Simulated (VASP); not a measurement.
## TaO2: single point with r2SCAN

TaO2:

```
Ta O
1.0
     5.01390    0.00000    0.00000
     0.00000    5.01390    0.00000
     0.00000    0.00000    2.87820
Ta O
2 4
Direct
  0.00000 0.00000 0.50000
  0.50000 0.50000 0.00000
  0.71499 0.28501 0.50000
  0.28501 0.71499 0.50000
  0.21499 0.21499 0.00000
  0.78501 0.78501 0.00000
```

```yaml
Program: VASP 6.6.1
Task: single point
Functional: r2SCAN
Potentials_or_basis: VASP PAW PBE potentials, release 64 (Ta_pv, O)
Cutoff: 520 eV
k_mesh: 8 × 8 × 12
Occupations: gaussian, width 0.1 eV
Spin: no spin polarisation
Dipole_correction: no
Further_INCAR_settings: ALGO = Normal; EDIFF = 1e-06; NBANDS = 32
```

| Quantity | Value |
| --- | --- |
| Pressure | -6.6 GPa |
| Largest force | 0.010 eV/Å |
| Band gap on the k mesh | zero (bands 23 and 24 overlap by 2.93 eV) |

Forces on the atoms (eV/Å):
```
Ta   0.000  0.000  0.000
Ta   0.000  0.000  0.000
O    0.007 -0.007  0.000
O   -0.007  0.007  0.000
O    0.007  0.007  0.000
O   -0.007 -0.007  0.000
```

Stress tensor (GPa, compression positive):
```
-6.69  0.00  0.00
 0.00 -6.69  0.00
 0.00  0.00 -6.45
```

Levels at points of the mesh, in eV from the Fermi level:
```csv
k point,band 20,band 21,band 22,band 23,band 24,band 25,band 26,band 27,band 28,band 29
"(0.00, 0.00, 0.00)",-4.30,-4.03,-3.48,-1.96,-1.58,0.51,1.76,1.76,3.13,3.85
"(0.50, 0.00, 0.00)",-4.74,-4.21,-4.21,-1.01,-1.01,2.29,2.29,2.54,2.54,4.88
"(0.50, 0.50, 0.00)",-5.09,-4.37,-4.37,-1.81,-1.81,1.82,1.82,2.66,2.66,4.52
"(0.00, 0.00, 0.50)",-5.68,-4.76,-4.76,1.12,1.12,1.65,1.65,4.05,4.05,5.31
"(0.50, 0.00, 0.50)",-5.46,-4.58,-4.58,-0.45,-0.45,2.19,2.19,4.07,4.07,4.66
"(0.50, 0.50, 0.50)",-4.93,-4.19,-4.19,0.67,0.67,1.20,1.20,4.04,4.04,6.11
```

It took 13 min on 1 thread of Intel Xeon 8259CL, with other jobs on the host, peak memory 0.33 GiB.

Caveat: the cell stands under tension; the PAW data sets were made with another functional, which shifts forces and pressure a little; spin-orbit coupling is left out, which moves the levels of the heavy elements.
